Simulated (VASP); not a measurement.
# Si (Ia-3) in VASP: further runs, part 2 of 2

VASP 6.6.1. The steps go on from the part before.

**4. Relaxation of cell and atoms, PBE**

This run uses another cell than the first one, of 18.26 Å³/atom.

The input, INCAR:

```
PREC = Accurate
ENCUT = 600
EDIFF = 1E-6
ISMEAR = -1
SIGMA = 0.05
LREAL = False
LASPH = True
NELM = 60
ALGO = Normal
ISIF = 3
LWAVE = False
LCHARG = False
GGA = PE
IBRION = 2
NSW = 80
EDIFFG = -0.01
```

The input, KPOINTS:

```
regular mesh
0
Gamma
  4 4 4
```

The input, POSCAR:

```
Si
1.0
   -3.3180000000      3.3180000000      3.3180000000
    3.3180000000     -3.3180000000      3.3180000000
    3.3180000000      3.3180000000     -3.3180000000
Si
8
Direct
    0.2006000000      0.2006000000      0.2006000000
    0.5000000000      0.0000000000      0.2994000000
    0.2994000000      0.5000000000      0.0000000000
    0.0000000000      0.2994000000      0.5000000000
    0.7994000000      0.7994000000      0.7994000000
    0.5000000000      0.0000000000      0.7006000000
    0.7006000000      0.5000000000      0.0000000000
    0.0000000000      0.7006000000      0.5000000000
```

Potentials or basis: VASP PAW PBE potentials, release 64 (Si).

On the command line:

```
> cat potpaw_PBE.64/Si/POTCAR > POTCAR
> mpirun -np 1 vasp_std > vasp.out
```

OUTCAR:

```text
PREC = Accurate
   ENCUT = 600
   EDIFF = 1E-6
   ISMEAR = -1
   LREAL = False
   LASPH = True
   NELM = 60
   ISIF = 3
   GGA = PE
   IBRION = 2
   NSW = 80
   EDIFFG = -0.01

 ion  position               nearest neighbor table
   1  0.201  0.201  0.201-   5 2.31   3 2.39   4 2.39   2 2.39
   2  0.500  0.000  0.299-   6 2.31   3 2.39   1 2.39   4 2.39
   3  0.299  0.500  0.000-   7 2.31   2 2.39   1 2.39   4 2.39
   4  0.000  0.299  0.500-   8 2.31   3 2.39   1 2.39   2 2.39
   5  0.799  0.799  0.799-   1 2.31   6 2.39   7 2.39   8 2.39
   6  0.500  0.000  0.701-   2 2.31   7 2.39   5 2.39   8 2.39
   7  0.701  0.500  0.000-   3 2.31   6 2.39   8 2.39   5 2.39
   8  0.000  0.701  0.500-   4 2.31   5 2.39   6 2.39   7 2.39

  LATTYP: Found a body centered cubic cell.
 ALAT       =     6.6360000000

  Lattice vectors:

 A1 = (  -3.3180000000,   3.3180000000,   3.3180000000)
 A2 = (   3.3180000000,  -3.3180000000,   3.3180000000)
 A3 = (   3.3180000000,   3.3180000000,  -3.3180000000)

Analysis of symmetry for initial positions (statically):
=====================================================================
 Subroutine PRICEL returns:
 Original cell was already a primitive cell.

 Routine SETGRP: Setting up the symmetry group for a
 body centered cubic supercell.

[... 155 lines left out ...]

 number of electron      31.9999999 magnetization

 Free energy of the ion-electron system (eV)
  ---------------------------------------------------
  ext. energy  EPLUGINS =         0.00000000
  ---------------------------------------------------
  free energy    TOTEN  =       -42.10648948 eV

  energy without entropy =      -42.09995746  energy(sigma->0) =      -42.10322347

------------------------ aborting loop because EDIFF is reached ----------------------------------------

  FORCE on cell =-STRESS in cart. coord.  units (eV):
  Direction    XX          YY          ZZ          XY          YZ          ZX
  --------------------------------------------------------------------------------------
  -------------------------------------------------------------------------------------
  Total        1.3620089      1.3620089      1.3620089     -0.0000000      0.0000000      0.0000000
  in kB       14.9348677     14.9348677     14.9348677     -0.0000000      0.0000000      0.0000000
  external PRESSURE =      14.9348677 kB  Pullay stress =       0.0000000 kB
[... 155 lines left out ...]
--------------------------------------- Ionic step        5  -------------------------------------------

 number of electron      32.0000000 magnetization

 Free energy of the ion-electron system (eV)
  ---------------------------------------------------
  ext. energy  EPLUGINS =         0.00000000
  ---------------------------------------------------
  free energy    TOTEN  =       -42.12880889 eV

  energy without entropy =      -42.11977746  energy(sigma->0) =      -42.12429317

 E-fermi :   7.1443     XC(G=0):  -9.9330

 val. band max:        6.5237477735   @ k =   0.5000   0.5000   0.2500
 cond. band min:       7.1866950234   @ k =   0.5000   0.5000   0.5000
 fundamental gap:      0.6629472499
 Fermi energy:         7.1443242357

 k-point     1 :       0.0000    0.0000    0.0000
  band No.  band energies     occupation
      1      -5.6102      2.00000
      2      -1.2994      2.00000
      3      -0.9387      2.00000
      4      -0.9387      2.00000
      5      -0.9387      2.00000
      6       0.6009      2.00000
[... 216 lines left out ...]
  FREE ENERGIE OF THE ION-ELECTRON SYSTEM (eV)
  ---------------------------------------------------
  free  energy   TOTEN  =       -42.1288088860 eV

  energy  without entropy=      -42.1197774611  energy(sigma->0) =      -42.12429317

 reached required accuracy - stopping structural energy minimisation
```

OSZICAR:

```text
N       E                     dE             d eps       ncg     rms          rms(c)
DAV:   1     0.833039081511E+02    0.83304E+02   -0.13639E+04   336   0.143E+03
DAV:   2    -0.367155190746E+02   -0.12002E+03   -0.11227E+03   456   0.177E+02
DAV:   3    -0.426976445755E+02   -0.59821E+01   -0.58788E+01   443   0.374E+01
[... 37 lines left out ...]
DAV:   1    -0.421288993794E+02   -0.46955E-03   -0.14891E-02   351   0.604E-01    0.704E-02
DAV:   2    -0.421288630406E+02    0.36339E-04   -0.77752E-04   416   0.161E-01    0.393E-02
DAV:   3    -0.421288074694E+02    0.55571E-04   -0.10463E-04   381   0.528E-02    0.947E-03
DAV:   4    -0.421288083079E+02   -0.83851E-06   -0.12221E-05   396   0.185E-02    0.919E-03
DAV:   5    -0.421288088860E+02   -0.57817E-06   -0.61816E-07   203   0.465E-03
   5 F= -.42128809E+02 E0= -.42124293E+02  d E =-.258239E-02
```

CONTCAR:

```text
Si
   1.00000000000000
    -3.3276460018766358    3.3276460018766358    3.3276460018766358
     3.3276460018766358   -3.3276460018766358    3.3276460018766358
     3.3276460018766358    3.3276460018766358   -3.3276460018766358
  Si
     8
Direct
     0.2030908812710630    0.2030908812710630    0.2030908812710630
     0.5000000000000000    0.0000000000000000    0.2969091187289370
     0.2969091187289370    0.5000000000000000    0.0000000000000000
     0.0000000000000000    0.2969091187289370    0.5000000000000000
     0.7969091187289370    0.7969091187289370    0.7969091187289370
     0.5000000000000000    0.0000000000000000    0.7030908812710630
     0.7030908812710630    0.5000000000000000    0.0000000000000000
     0.0000000000000000    0.7030908812710630    0.5000000000000000

  0.00000000E+00  0.00000000E+00  0.00000000E+00
  0.00000000E+00  0.00000000E+00  0.00000000E+00
  0.00000000E+00  0.00000000E+00  0.00000000E+00
  0.00000000E+00  0.00000000E+00  0.00000000E+00
  0.00000000E+00  0.00000000E+00  0.00000000E+00
  0.00000000E+00  0.00000000E+00  0.00000000E+00
  0.00000000E+00  0.00000000E+00  0.00000000E+00
  0.00000000E+00  0.00000000E+00  0.00000000E+00
```

Wall time 2.1 min (1 thread of Intel Xeon 6975P-C, shared host); peak memory 0.32 GiB.

Results:

```
Free energy                           : -42.1288 eV
Relaxed volume                        : 18.42 Å³/atom
Relaxed cell                          : a = 5.764 Å, b = 5.764 Å, c = 5.764 Å, α = 109.47°, β = 109.47°, γ = 109.47°
Space group after relaxing (to 0.1 Å) : Ia-3 (No. 206)
Energy gained by relaxing             : 2.8 meV/atom
Ionic steps                           : 5
Pressure after relaxing               : 0.0 GPa
Largest force after relaxing          : 0.006 eV/Å
Band gap on the k mesh                : zero (filled and empty bands touch)
```

Forces in eV/Å, atoms in the order of the input:
```
Si   0.003  0.003  0.003
Si  -0.003 -0.003  0.003
Si   0.003 -0.003 -0.003
Si  -0.003  0.003 -0.003
Si  -0.003 -0.003 -0.003
Si   0.003  0.003 -0.003
Si  -0.003  0.003  0.003
Si   0.003 -0.003  0.003
```

The path:
```csv
step,energy change (eV),largest force (eV/Å),pressure (GPa),volume (Å³)
1,0.0000,0.2902,1.49,146.11
2,-0.0119,0.0602,-1.43,149.74
3,-0.0197,0.0673,-0.33,148.31
4,-0.0219,0.0276,-0.11,147.73
5,-0.0223,0.0055,0.02,147.39
```

Final structure:
```
Si
1.0
    -3.32765    3.32765    3.32765
     3.32765   -3.32765    3.32765
     3.32765    3.32765   -3.32765
Si
8
Direct
  0.20309 0.20309 0.20309
  0.50000 0.00000 0.29691
  0.29691 0.50000 0.00000
  0.00000 0.29691 0.50000
  0.79691 0.79691 0.79691
  0.50000 0.00000 0.70309
  0.70309 0.50000 0.00000
  0.00000 0.70309 0.50000
```

Caveat: semilocal functionals underestimate gaps, so a narrow gap can read as zero.

**5. Summary**

| task | cell | k mesh | cutoff (eV) | gap on the mesh (eV) | pressure (GPa) | largest force (eV/Å) |
| --- | --- | --- | --- | --- | --- | --- |
| single point | a = 5.767 Å, angles 109.5°, 8 atoms, atoms moved by up to 0.01 Å | 4 × 4 × 4 | 520 | none | -0.1 | 0.01 |
| single point | a = 5.767 Å, angles 109.5°, 8 atoms, atoms moved by up to 0.01 Å | 6 × 6 × 6 | 520 | none | -0.1 | 0.02 |
| relaxation of cell and atoms | relaxed from a = 5.747 Å, angles 109.5°, 8 atoms | 4 × 4 × 4 | 600 | none | 0.0 | 0.01 |

Alike in all rows: level PBE; potentials or basis VASP PAW PBE potentials, release 64 (Si); no spin polarisation; smearing fermi-dirac 0.05 eV.

Caveats: semilocal functionals underestimate gaps, so a narrow gap can read as zero.

Total energies depend on the potentials used, so only differences within one code and one set of settings carry meaning.
